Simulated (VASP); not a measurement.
# ScGa3H (Pm-3m) in VASP: relaxation of cell and atoms with PBE

Aim: the relaxation of cell and atoms of ScGa3H with PBE.

Everything below comes from runs of VASP 6.6.1. Logs are shortened: lines on timing, memory, paths and dates and some standing lists are left out, and cuts for length are marked.

### Step 1. The cell of the first run

The structure is cubic, space group Pm-3m (No. 221). Conventional cell: a = 4.125 Å, b = 4.125 Å, c = 4.125 Å, α = 90.00°, β = 90.00°, γ = 90.00°. Within 3.8 Å of Sc (site symmetry m-3m) lie 12 Ga at 2.92 Å and 8 H at 3.57 Å. Within 2.7 Å of Ga (site symmetry 4/mmm) lie 2 H at 2.06 Å. H (site symmetry m-3m) has 6 Ga at 2.06 Å within 2.7 Å.

### Step 2. Relaxation of cell and atoms, PBE

The input, INCAR:

```
PREC     = Accurate       # precision mode
ENCUT    = 600            # plane-wave cutoff, eV
EDIFF    = 1E-6           # SCF threshold, eV
ISMEAR   = 0              # smearing method
SIGMA    = 0.1            # smearing width, eV
LREAL    = False          # projectors in reciprocal space
LASPH    = True           # aspherical terms in the spheres
NELM     = 100            # most SCF steps
ALGO     = Normal         # electronic algorithm
ISIF     = 3              # what is computed and relaxed
LWAVE    = False          # write WAVECAR
LCHARG   = False          # write CHGCAR
GGA      = PE             # functional
IBRION   = 2              # ionic algorithm
NSW      = 80             # ionic steps
EDIFFG   = -0.02          # ionic threshold
```

The input, KPOINTS:

```
regular mesh
0
Gamma
  8 8 8
```

The input, POSCAR:

```
ScGa3H
1.0
    4.1247006249      0.0000000000      0.0000000000
    0.0000000000      4.1247006249      0.0000000000
    0.0000000000      0.0000000000      4.1247006249
Sc Ga H
1 3 1
Direct
    0.0000000000      0.0000000000      0.0000000000
    0.0000000000      0.5000000000      0.5000000000
    0.5000000000      0.0000000000      0.5000000000
    0.5000000000      0.5000000000      0.0000000000
    0.5000000000      0.5000000000      0.5000000000
```

Potentials or basis: VASP PAW PBE potentials, release 64 (Sc_sv, Ga_d, H).

Run with:

```
> cat potpaw_PBE.64/Sc_sv/POTCAR potpaw_PBE.64/Ga_d/POTCAR potpaw_PBE.64/H/POTCAR > POTCAR
> mpirun -np 1 vasp_std > vasp.out
```

OUTCAR:

```text
PREC = Accurate
   ENCUT = 600
   EDIFF = 1E-6
   ISMEAR = 0
   LREAL = False
   LASPH = True
   NELM = 100
   ISIF = 3
   GGA = PE
   IBRION = 2
   NSW = 80
   EDIFFG = -0.02

 ion  position               nearest neighbor table
   1  0.000  0.000  0.000-   2 2.92   3 2.92   4 2.92   2 2.92   3 2.92   2 2.92   4 2.92   2 2.92
                             3 2.92   4 2.92   3 2.92   4 2.92
   2  0.000  0.500  0.500-   1 2.92   3 2.92   4 2.92   1 2.92   4 2.92   1 2.92   3 2.92   1 2.92
                             3 2.92   4 2.92   4 2.92   3 2.92
   3  0.500  0.000  0.500-   1 2.92   2 2.92   4 2.92   1 2.92   4 2.92   2 2.92   4 2.92   4 2.92
                             1 2.92   2 2.92   1 2.92   2 2.92
   4  0.500  0.500  0.000-   1 2.92   2 2.92   3 2.92   2 2.92   3 2.92   1 2.92   3 2.92   3 2.92
                             1 2.92   2 2.92   2 2.92   1 2.92
   5  0.500  0.500  0.500-

  LATTYP: Found a simple cubic cell.
 ALAT       =     4.1247006249

  Lattice vectors:

 A1 = (   4.1247006249,   0.0000000000,   0.0000000000)
 A2 = (   0.0000000000,   4.1247006249,   0.0000000000)
 A3 = (   0.0000000000,   0.0000000000,   4.1247006249)

Analysis of symmetry for initial positions (statically):
=====================================================================
 Subroutine PRICEL returns:
 Original cell was already a primitive cell.

 Routine SETGRP: Setting up the symmetry group for a
 simple cubic supercell.

 Subroutine GETGRP returns: Found 48 space group operations
 (whereof 48 operations were pure point group operations)
 out of a pool of 48 trial point group operations.

The static configuration has the point symmetry O_h .

Analysis of symmetry for dynamics (positions and initial velocities):
=====================================================================
 Subroutine PRICEL returns:
 Original cell was already a primitive cell.

 Routine SETGRP: Setting up the symmetry group for a
 simple cubic supercell.

 Subroutine GETGRP returns: Found 48 space group operations
 (whereof 48 operations were pure point group operations)
 out of a pool of 48 trial point group operations.

The dynamic configuration has the point symmetry O_h .

 Subroutine INISYM returns: Found 48 space group operations
 (whereof 48 operations are pure point group operations),
 and found     1 'primitive' translations

----------------------------------------------------------------------------------------

                                     Primitive cell

  volume of cell :      70.1742

  direct lattice vectors                    reciprocal lattice vectors
     4.124700625  0.000000000  0.000000000     0.242441838  0.000000000  0.000000000
     0.000000000  4.124700625  0.000000000     0.000000000  0.242441838  0.000000000
     0.000000000  0.000000000  4.124700625     0.000000000  0.000000000  0.242441838

  length of vectors
     4.124700625  4.124700625  4.124700625     0.242441838  0.242441838  0.242441838

  position of ions in fractional coordinates (direct lattice)
     0.000000000  0.000000000  0.000000000
     0.000000000  0.500000000  0.500000000
     0.500000000  0.000000000  0.500000000
     0.500000000  0.500000000  0.000000000
     0.500000000  0.500000000  0.500000000

  ion indices of the primitive-cell ions
   primitive index   ion index
                 1           1
                 2           2
                 3           3
                 4           4
                 5           5

----------------------------------------------------------------------------------------

 KPOINTS: regular mesh

[... 75 lines left out ...]
   POTIM  = 0.5000    time-step for ionic-motion
   TEBEG  =    0.0;   TEEND  =   0.0 temperature during run
   PSTRESS=    0.0 pullay stress
   NELECT =      51.0000    total number of electrons
   NUPDOWN=      -1.0000    fix difference up-down
   EMIN   =  10.00;   EMAX   =-10.00  energy-range for DOS
   EFERMI =   0.00;   METHOD = LEGACY
   ISMEAR =     0;   SIGMA  =   0.10  broadening in eV -4-tet -1-fermi 0-gaus
   EFERMI_NEDOS =   21; number of points for ismear=-14 and -15
   IALGO  =     38    algorithm
   IMIX   =      4    mixing-type and parameters
     AMIX     =   0.40;   BMIX     =  1.00
     AMIX_MAG =   1.60;   BMIX_MAG =  1.00
  volume/ion in A,a.u.               =      14.03        94.71
  Fermi-wavevector in a.u.,A,eV,Ry     =   1.471880  2.781450 29.476087  2.166431
  Thomas-Fermi vector in A             =   2.586962
   LORBIT       =      0    0 simple, 1 ext, 2 COOP (PROOUT), +10 PAW based schemes
   GGA     = PE    functional components
   LHFCALC =     F    Hartree Fock is set to
   AEXX    =    0.0000 exact exchange contribution
   IVDW    =     0    specifies the selected vdW correction
   LEPSILON=     F    determine dielectric tensor
   LRPA    =     F    only Hartree local field effects (RPA)
 conjugate gradient relaxation of ions
 non-spin polarized calculation
 Gauss-broadening in eV      SIGMA  =   0.10
  energy-cutoff  :      600.00
  volume of cell :       70.17
 maximum number of plane-waves:      2360
 NGX is ok and might be reduce to    36
   NGX = 17   NGY = 17   NGZ = 17

--------------------------------------- Ionic step        1  -------------------------------------------

 number of electron      51.0000009 magnetization

 Free energy of the ion-electron system (eV)
  ---------------------------------------------------
  ext. energy  EPLUGINS =         0.00000000
  ---------------------------------------------------
  free energy    TOTEN  =       -18.99359283 eV

  energy without entropy =      -18.98087844  energy(sigma->0) =      -18.98723563

------------------------ aborting loop because EDIFF is reached ----------------------------------------

  FORCE on cell =-STRESS in cart. coord.  units (eV):
  Direction    XX          YY          ZZ          XY          YZ          ZX
  --------------------------------------------------------------------------------------
  -------------------------------------------------------------------------------------
  Total        2.4027198      2.4027198      2.4027198     -0.0000000     -0.0000000     -0.0000000
  in kB       54.8575496     54.8575496     54.8575496     -0.0000000     -0.0000000     -0.0000000
  external PRESSURE =      54.8575496 kB  Pullay stress =       0.0000000 kB

 VOLUME and BASIS-vectors are now :
 -----------------------------------------------------------------------------
  energy-cutoff  :      600.00
  volume of cell :       70.17
      direct lattice vectors                 reciprocal lattice vectors
     4.124700625  0.000000000  0.000000000     0.242441838  0.000000000  0.000000000
     0.000000000  4.124700625  0.000000000     0.000000000  0.242441838  0.000000000
     0.000000000  0.000000000  4.124700625     0.000000000  0.000000000  0.242441838

 POSITION                                       TOTAL-FORCE (eV/Angst)
 -----------------------------------------------------------------------------------
      0.00000      0.00000      0.00000         0.000000      0.000000      0.000000
      0.00000      2.06235      2.06235         0.000000      0.000000      0.000000
      2.06235      0.00000      2.06235         0.000000      0.000000      0.000000
      2.06235      2.06235      0.00000         0.000000      0.000000      0.000000
      2.06235      2.06235      2.06235         0.000000      0.000000      0.000000
 -----------------------------------------------------------------------------------
    total drift:                                0.000000      0.000000      0.000000

  FREE ENERGIE OF THE ION-ELECTRON SYSTEM (eV)
  ---------------------------------------------------
  free  energy   TOTEN  =       -18.9935928326 eV

  energy  without entropy=      -18.9808784374  energy(sigma->0) =      -18.98723563

--------------------------------------- Ionic step        2  -------------------------------------------

 number of electron      50.9999976 magnetization

 Free energy of the ion-electron system (eV)
  ---------------------------------------------------
  ext. energy  EPLUGINS =         0.00000000
  ---------------------------------------------------
  free energy    TOTEN  =       -19.07289628 eV

  energy without entropy =      -19.05965604  energy(sigma->0) =      -19.06627616

 E-fermi :   5.6307     XC(G=0): -11.2218

 val. band max:        5.6114021341   @ k =   0.5000   0.3750   0.0000
 cond. band min:       5.6510840955   @ k =   0.2500   0.1250   0.1250
 fundamental gap:      0.0396819614
 Fermi energy:         5.6306521629

 k-point     1 :       0.0000    0.0000    0.0000
  band No.  band energies     occupation
      1     -43.6655      2.00000
      2     -22.3218      2.00000
      3     -22.3218      2.00000
      4     -22.3218      2.00000
      5      -9.2945      2.00000
      6      -9.1423      2.00000
[... 781 lines left out ...]
     29       8.3071      0.00000
     30       8.3560      0.00000

 [... further k-points ...]

------------------------ aborting loop because EDIFF is reached ----------------------------------------

  FORCE on cell =-STRESS in cart. coord.  units (eV):
  Direction    XX          YY          ZZ          XY          YZ          ZX
  --------------------------------------------------------------------------------------
  -------------------------------------------------------------------------------------
  Total       -0.0808435     -0.0808435     -0.0808435      0.0000000      0.0000000      0.0000000
  in kB       -1.7231320     -1.7231320     -1.7231320      0.0000000      0.0000000      0.0000000
  external PRESSURE =      -1.7231320 kB  Pullay stress =       0.0000000 kB

 VOLUME and BASIS-vectors are now :
 -----------------------------------------------------------------------------
  energy-cutoff  :      600.00
  volume of cell :       75.17
      direct lattice vectors                 reciprocal lattice vectors
     4.220322387  0.000000000 -0.000000000     0.236948723  0.000000000 -0.000000000
    -0.000000000  4.220322387 -0.000000000    -0.000000000  0.236948723  0.000000000
     0.000000000 -0.000000000  4.220322387     0.000000000  0.000000000  0.236948723

 POSITION                                       TOTAL-FORCE (eV/Angst)
 -----------------------------------------------------------------------------------
      0.00000      0.00000      0.00000         0.000000      0.000000      0.000000
     -0.00000      2.11016      2.11016        -0.000000      0.000000      0.000000
      2.11016     -0.00000      2.11016         0.000000     -0.000000      0.000000
      2.11016      2.11016     -0.00000         0.000000      0.000000      0.000000
      2.11016      2.11016      2.11016         0.000000      0.000000      0.000000
 -----------------------------------------------------------------------------------
    total drift:                                0.000000      0.000000      0.000000

  FREE ENERGIE OF THE ION-ELECTRON SYSTEM (eV)
  ---------------------------------------------------
  free  energy   TOTEN  =       -19.0728962844 eV

  energy  without entropy=      -19.0596560410  energy(sigma->0) =      -19.06627616

 reached required accuracy - stopping structural energy minimisation
```

Run time: 2.6 min. Hardware: 1 thread of Intel Xeon Platinum 8488C (Sapphire Rapids), shared host; peak memory 0.26 GiB.

Results:

- Free energy: -19.0729 eV
- Relaxed volume: 15.03 Å³/atom
- Relaxed cell: a = 4.220 Å, b = 4.220 Å, c = 4.220 Å, α = 90.00°, β = 90.00°, γ = 90.00°
- Space group after relaxing (to 0.1 Å): Pm-3m (No. 221)
- Energy gained by relaxing: 15.9 meV/atom
- Ionic steps: 2
- Pressure after relaxing: -0.2 GPa
- Band gap on the k mesh: zero (an odd number of electrons rules out a gap without spin polarisation)

Step by step:
| step | energy change (eV) | largest force (eV/Å) | pressure (GPa) | volume (Å³) |
| --- | --- | --- | --- | --- |
| 1 | 0.0000 | 0.0000 | 5.49 | 70.17 |
| 2 | -0.0793 | 0.0000 | -0.17 | 75.17 |

Final structure:
```
Sc Ga H
1.0
     4.22032    0.00000    0.00000
     0.00000    4.22032    0.00000
     0.00000    0.00000    4.22032
Sc Ga H
1 3 1
Cartesian
  0.0000 0.0000 0.0000
  0.0000 2.1102 2.1102
  2.1102 0.0000 2.1102
  2.1102 2.1102 0.0000
  2.1102 2.1102 2.1102
```

PBE usually gives volumes a little too large and moduli too small. Zero-point motion and thermal expansion aren't in these numbers.

The gap in the log of VASP goes by the Fermi energy; the results here count the filled bands.